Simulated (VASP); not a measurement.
# Cu2Rh (I4/mmm) in VASP: a series of runs

Cu2Rh is run at these levels: PBE; tasks: single point, relaxation of cell and atoms.

Everything below comes from runs of VASP 6.6.1. Logs are shortened: lines on timing, memory, paths and dates and some standing lists are left out, and cuts for length are marked.

### 1 The cell of the first run

The structure is tetragonal, space group I4/mmm (No. 139). Conventional cell: a = 2.662 Å, b = 2.662 Å, c = 10.824 Å, α = 90.00°, β = 90.00°, γ = 90.00°. Within 3.4 Å of Cu (site symmetry 4mm) lie 8 Cu at 2.54 to 2.66 Å and 4 Rh at 2.64 Å. Rh (site symmetry 4/mmm) has 8 Cu at 2.64 Å and 4 Rh at 2.66 Å within 3.5 Å.

### 2 Single point, PBE

Contents of INCAR:

```
PREC = Accurate
ENCUT = 520
EDIFF = 1E-6
ISMEAR = 0
SIGMA = 0.1
LREAL = F
LASPH = T
NELM = 100
ALGO = Normal
ISIF = 2
LWAVE = F
LCHARG = T
GGA = PE
LELF = T
LVHAR = T
NBANDS = 26
```

Contents of KPOINTS:

```
regular mesh
0
Gamma
  8 8 8
```

Contents of POSCAR:

```
Cu2Rh
1.0
   -1.3308246936      1.3308246936      5.4122389552
    1.3308246936     -1.3308246936      5.4122389552
    1.3308246936      1.3308246936     -5.4122389552
Cu Rh
2 1
Direct
    0.6709455569      0.6709455569      0.0000000000
    0.3290544431      0.3290544431      0.0000000000
    0.0000000000      0.0000000000      0.0000000000
```

Potentials or basis: VASP PAW PBE potentials, release 64 (Cu, Rh_pv).

Started as:

```bash
> cat potpaw_PBE.64/Cu/POTCAR potpaw_PBE.64/Rh_pv/POTCAR > POTCAR
> mpirun -np 1 vasp_std > vasp.out
```

OUTCAR:

```text
PREC = Accurate
   ENCUT = 520
   EDIFF = 1E-6
   ISMEAR = 0
   LREAL = F
   LASPH = T
   NELM = 100
   ISIF = 2
   GGA = PE

 ion  position               nearest neighbor table
   1  0.671  0.671  0.000-   2 2.54   2 2.54   2 2.54   2 2.54   3 2.64   3 2.64   3 2.64   3 2.64

   2  0.329  0.329  0.000-   1 2.54   1 2.54   1 2.54   1 2.54   3 2.64   3 2.64   3 2.64   3 2.64

   3  0.000  0.000  0.000-   1 2.64   2 2.64   1 2.64   2 2.64   1 2.64   2 2.64   2 2.64   1 2.64

  LATTYP: Found a body centered tetragonal cell.
 ALAT       =     2.6616493872
 C/A-ratio  =     4.0668308765

  Lattice vectors:

 A1 = (  -1.3308246936,   1.3308246936,   5.4122389552)
 A2 = (   1.3308246936,  -1.3308246936,   5.4122389552)
 A3 = (   1.3308246936,   1.3308246936,  -5.4122389552)

Analysis of symmetry for initial positions (statically):
=====================================================================
 Subroutine PRICEL returns:
 Original cell was already a primitive cell.

 Routine SETGRP: Setting up the symmetry group for a
 body centered tetragonal supercell.

 Subroutine GETGRP returns: Found 16 space group operations
 (whereof 16 operations were pure point group operations)
 out of a pool of 16 trial point group operations.

The static configuration has the point symmetry D_4h.

Analysis of symmetry for dynamics (positions and initial velocities):
=====================================================================
 Subroutine PRICEL returns:
 Original cell was already a primitive cell.

 Routine SETGRP: Setting up the symmetry group for a
 body centered tetragonal supercell.

 Subroutine GETGRP returns: Found 16 space group operations
 (whereof 16 operations were pure point group operations)
 out of a pool of 16 trial point group operations.

The dynamic configuration has the point symmetry D_4h.

 Subroutine INISYM returns: Found 16 space group operations
 (whereof 16 operations are pure point group operations),
 and found     1 'primitive' translations

----------------------------------------------------------------------------------------

                                     Primitive cell

  volume of cell :      38.3423

  direct lattice vectors                    reciprocal lattice vectors
[... 78 lines left out ...]
   NGXF,Y,Z  is equivalent  to a cutoff of  27.85, 27.85, 27.85 a.u.
 SYSTEM =  unknown system
   PREC   = accura    normal or accurate (medium, high low for compatibility)
   ISTART =      0    job   : 0-new  1-cont  2-samecut
   ICHARG =      2    charge: 1-file 2-atom 10-const
   ISPIN  =      1    spin polarized calculation?
   LNONCOLLINEAR =      F non collinear calculations
   LSORBIT =      F    spin-orbit coupling
   LASPH  =      T    aspherical Exc in radial PAW
   ENCUT  =  520.0 eV  38.22 Ry    6.18 a.u.  10.65 10.65 10.65*2*pi/ulx,y,z
   NELM   =    100;   NELMIN=  2; NELMDL= -5     # of ELM steps
   EDIFF  = 0.1E-05   stopping-criterion for ELM
   LREAL  =      F    real-space projection
   EDIFFG = 0.1E-04   stopping-criterion for IOM
   NSW    =      0    number of steps for IOM
   IBRION =     -1    ionic relax: 0-MD 1-quasi-New 2-CG
   NFREE  =      0    steps in history (QN), initial steepest desc. (CG)
   ISIF   =      2    stress and relaxation
   ISYM   =      2    0-nonsym 1-usesym 2-fastsym
   POTIM  = 0.5000    time-step for ionic-motion
   TEBEG  =    0.0;   TEEND  =   0.0 temperature during run
   PSTRESS=    0.0 pullay stress
   NELECT =      37.0000    total number of electrons
   NUPDOWN=      -1.0000    fix difference up-down
   EMIN   =  10.00;   EMAX   =-10.00  energy-range for DOS
   EFERMI =   0.00;   METHOD = LEGACY
   ISMEAR =     0;   SIGMA  =   0.10  broadening in eV -4-tet -1-fermi 0-gaus
   EFERMI_NEDOS =   21; number of points for ismear=-14 and -15
   IALGO  =     38    algorithm
   IMIX   =      4    mixing-type and parameters
     AMIX     =   0.40;   BMIX     =  1.00
     AMIX_MAG =   1.60;   BMIX_MAG =  1.00
  volume/ion in A,a.u.               =      12.78        86.25
  Fermi-wavevector in a.u.,A,eV,Ry     =   1.617767  3.057136 35.608741  2.617169
  Thomas-Fermi vector in A             =   2.712138
   LORBIT       =      0    0 simple, 1 ext, 2 COOP (PROOUT), +10 PAW based schemes
   GGA     = PE    functional components
   LHFCALC =     F    Hartree Fock is set to
   AEXX    =    0.0000 exact exchange contribution
   IVDW    =     0    specifies the selected vdW correction
   LEPSILON=     F    determine dielectric tensor
   LRPA    =     F    only Hartree local field effects (RPA)
 non-spin polarized calculation
 Gauss-broadening in eV      SIGMA  =   0.10
  energy-cutoff  :      520.00
  volume of cell :       38.34
 maximum number of plane-waves:      1044
 NGX is ok and might be reduce to    48
   NGX = 21   NGY = 21   NGZ = 21

 number of electron      36.9999996 magnetization

 Free energy of the ion-electron system (eV)
  ---------------------------------------------------
  ext. energy  EPLUGINS =         0.00000000
  ---------------------------------------------------
  free energy    TOTEN  =       -14.48424982 eV

  energy without entropy =      -14.46241586  energy(sigma->0) =      -14.47333284

 E-fermi :   8.5684     XC(G=0): -13.0395

 val. band max:        8.5532946185   @ k =  -0.1250   0.5000   0.1250
 cond. band min:       8.5873601358   @ k =   0.3750   0.0000  -0.0000
 fundamental gap:      0.0340655173
 Fermi energy:         8.5683971905

 k-point     1 :       0.0000    0.0000    0.0000
  band No.  band energies     occupation
      1     -37.3701      2.00000
      2     -37.3592      2.00000
      3     -37.3592      2.00000
      4       0.0666      2.00000
      5       3.4344      2.00000
      6       4.0384      2.00000
[... 685 lines left out ...]
     25      20.5636      0.00000
     26      20.6594      0.00000

 [... further k-points ...]
[... 5 lines left out ...]
  --------------------------------------------------------------------------------------
  -------------------------------------------------------------------------------------
  Total        0.1172640      0.1172640      0.1905522      0.0000000     -0.0000000      0.0000000
  in kB        4.9000075      4.9000075      7.9624337      0.0000000     -0.0000000      0.0000000
  external PRESSURE =       5.9208162 kB  Pullay stress =       0.0000000 kB

 VOLUME and BASIS-vectors are now :
 -----------------------------------------------------------------------------
  energy-cutoff  :      520.00
  volume of cell :       38.34
      direct lattice vectors                 reciprocal lattice vectors
    -1.330824694  1.330824694  5.412238955     0.000000000  0.375706885  0.092383209
     1.330824694 -1.330824694  5.412238955     0.375706885  0.000000000  0.092383209
     1.330824694  1.330824694 -5.412238955     0.375706885  0.375706885  0.000000000

 POSITION                                       TOTAL-FORCE (eV/Angst)
 -----------------------------------------------------------------------------------
      0.00000      0.00000      7.26264        -0.000000     -0.000000      0.013322
      0.00000      0.00000      3.56184        -0.000000     -0.000000     -0.013322
      0.00000      0.00000      0.00000         0.000000      0.000000      0.000000
 -----------------------------------------------------------------------------------
    total drift:                                0.000000      0.000000     -0.000000

  FREE ENERGIE OF THE ION-ELECTRON SYSTEM (eV)
  ---------------------------------------------------
  free  energy   TOTEN  =       -14.4842498196 eV

  energy  without entropy=      -14.4624158639  energy(sigma->0) =      -14.47333284
```

stdout:

```text
POSCAR found type information on POSCAR CuRh
 POSCAR found :  2 types and       3 ions
 scaLAPACK will be used
 LDA part: xc-table for (Slater+PW92), standard interpolation
 POSCAR, INCAR and KPOINTS ok, starting setup
 FFT: planning ... GRIDC
 FFT: planning ... GRID_SOFT
 FFT: planning ... GRID
 WAVECAR not read
 entering main loop
```

It took 2.2 min on 1 thread of Intel Xeon 6975P-C (Granite Rapids), shared host; peak memory 0.34 GiB.

What came out:

```
Free energy   : -14.4842 eV
Pressure      : 0.6 GPa
Largest force : 0.013 eV/Å
```

Forces in eV/Å, atoms in the order of the input:
```
Cu   0.000  0.000  0.013
Cu   0.000  0.000 -0.013
Rh   0.000  0.000  0.000
```

Caveat: the k points lie up to 0.42 Å⁻¹ apart.

### 3 Relaxation of cell and atoms, PBE

This run uses another cell than the first one, of 15.88 Å³/atom, 1.242 times its volume.

Contents of INCAR:

```
PREC = Accurate
ENCUT = 600
EDIFF = 1E-7
ISMEAR = 0
SIGMA = 0.1
LREAL = False
LASPH = True
NELM = 100
ALGO = Normal
ISIF = 3
LWAVE = False
LCHARG = False
GGA = PE
IBRION = 2
NSW = 80
EDIFFG = -0.05
```

Contents of KPOINTS:

```
Automatic mesh
0
Gamma
  8 8 8
```

Contents of POSCAR:

```
Cu2Rh
1.0
   -1.5563876208      1.5563876208      4.9164707833
    1.5563876208     -1.5563876208      4.9164707833
    1.5563876208      1.5563876208     -4.9164707833
Cu Rh
2 1
Direct
    0.6434151253      0.6434151253      0.0000000000
    0.3565848747      0.3565848747      0.0000000000
    0.0000000000      0.0000000000      0.0000000000
```

Potentials or basis: VASP PAW PBE potentials, release 64 (Cu, Rh_pv).

Started as:

```bash
> cat potpaw_PBE.64/Cu/POTCAR potpaw_PBE.64/Rh_pv/POTCAR > POTCAR
> mpirun -np 1 vasp_std > vasp.out
```

Wall time 47 min (1 thread of Intel Xeon 6975P-C (Granite Rapids), shared host); peak memory 0.46 GiB.

Results (log left out):

| Property | Result |
| --- | --- |
| Free energy | -14.4885 eV |
| Relaxed volume | 12.81 Å³/atom |
| Relaxed cell | a = 5.727 Å, b = 5.727 Å, c = 5.727 Å, α = 153.09°, β = 153.09°, γ = 38.43° |
| Space group after relaxing (to 0.05 Å) | I4/mmm (No. 139) |
| Energy gained by relaxing | 316.5 meV/atom |
| Ionic steps | 28 |
| Pressure after relaxing | 0.3 GPa |
| Largest force after relaxing | 0.042 eV/Å |

Forces on the atoms (eV/Å):
```
Cu   0.000  0.000  0.042
Cu   0.000  0.000 -0.042
Rh   0.000  0.000  0.000
```

Stress tensor (GPa, compression positive):
```
0.19 0.00 0.00
0.00 0.19 0.00
0.00 0.00 0.53
```

The path:
```tsv
step	energy change (eV)	largest force (eV/Å)	pressure (GPa)	volume (Å³)
1	0.0000	0.5859	-13.77	47.64
2	-0.2921	2.3094	11.18	38.83
3	-0.3467	1.7726	1.85	40.98
4	-0.6184	1.5161	3.55	39.06
5	-0.6827	0.3509	19.47	34.99
6	-0.7765	0.9861	8.38	37.12
7	-0.7895	0.5793	11.71	36.30
8	-0.8115	0.6219	-6.00	39.80
9	-0.8759	0.1426	1.12	38.07
10	-0.8759	0.1306	1.27	38.03
11	-0.8797	0.0152	0.10	38.31
12	-0.8800	0.0238	-0.28	38.41
13	-0.8813	0.0408	0.03	38.36
14	-0.8840	0.0911	0.88	38.18
15	-0.8852	0.1999	2.75	37.82
16	-0.8855	0.2008	2.75	37.82
17	-0.8861	0.2038	2.73	37.82
18	-0.8876	0.2094	2.72	37.83
19	-0.8908	0.2200	2.70	37.84
20	-0.8985	0.2421	2.75	37.85
21	-0.9153	0.2815	2.96	37.84
22	-0.9273	0.3772	4.36	37.66
23	-0.9419	0.2900	1.57	38.24
24	-0.9437	0.2455	0.24	38.55
25	-0.9437	0.2501	0.39	38.52
26	-0.9456	0.2128	0.34	38.50
27	-0.9490	0.0970	0.30	38.44
28	-0.9494	0.0417	0.30	38.42
```

Final structure:
```
Cu Rh
1.0
    -1.33266    1.33266    5.40797
     1.33266   -1.33266    5.40797
     1.33266    1.33266   -5.40797
Cu Rh
2 1
Direct
  0.67071 0.67071 0.00000
  0.32929 0.32929 0.00000
  0.00000 0.00000 0.00000
```

Levels at points of the mesh, in eV from the Fermi level:
```
           k point  band 16  band 17  band 18  band 19  band 20  band 21  band 22
(0.00, 0.00, 0.00)    -1.65    -1.38    -0.36    -0.36    -0.27     0.40    14.19
(0.50, 0.00, 0.00)    -1.21    -0.78    -0.39     0.03     0.17     1.96     5.90
(0.50, 0.50, 0.00)    -0.59    -0.02     1.63     1.89     4.96     5.28     6.81
(0.50, 0.50, 0.50)    -1.70    -1.65    -0.05    -0.05     0.41     2.96     9.89
```

Caveat: the volume moved by over 15 % at a fixed basis, so the end points are rough; the relaxation stopped at a loose force limit of 0.05 eV/Å, so its end isn't a converged minimum.
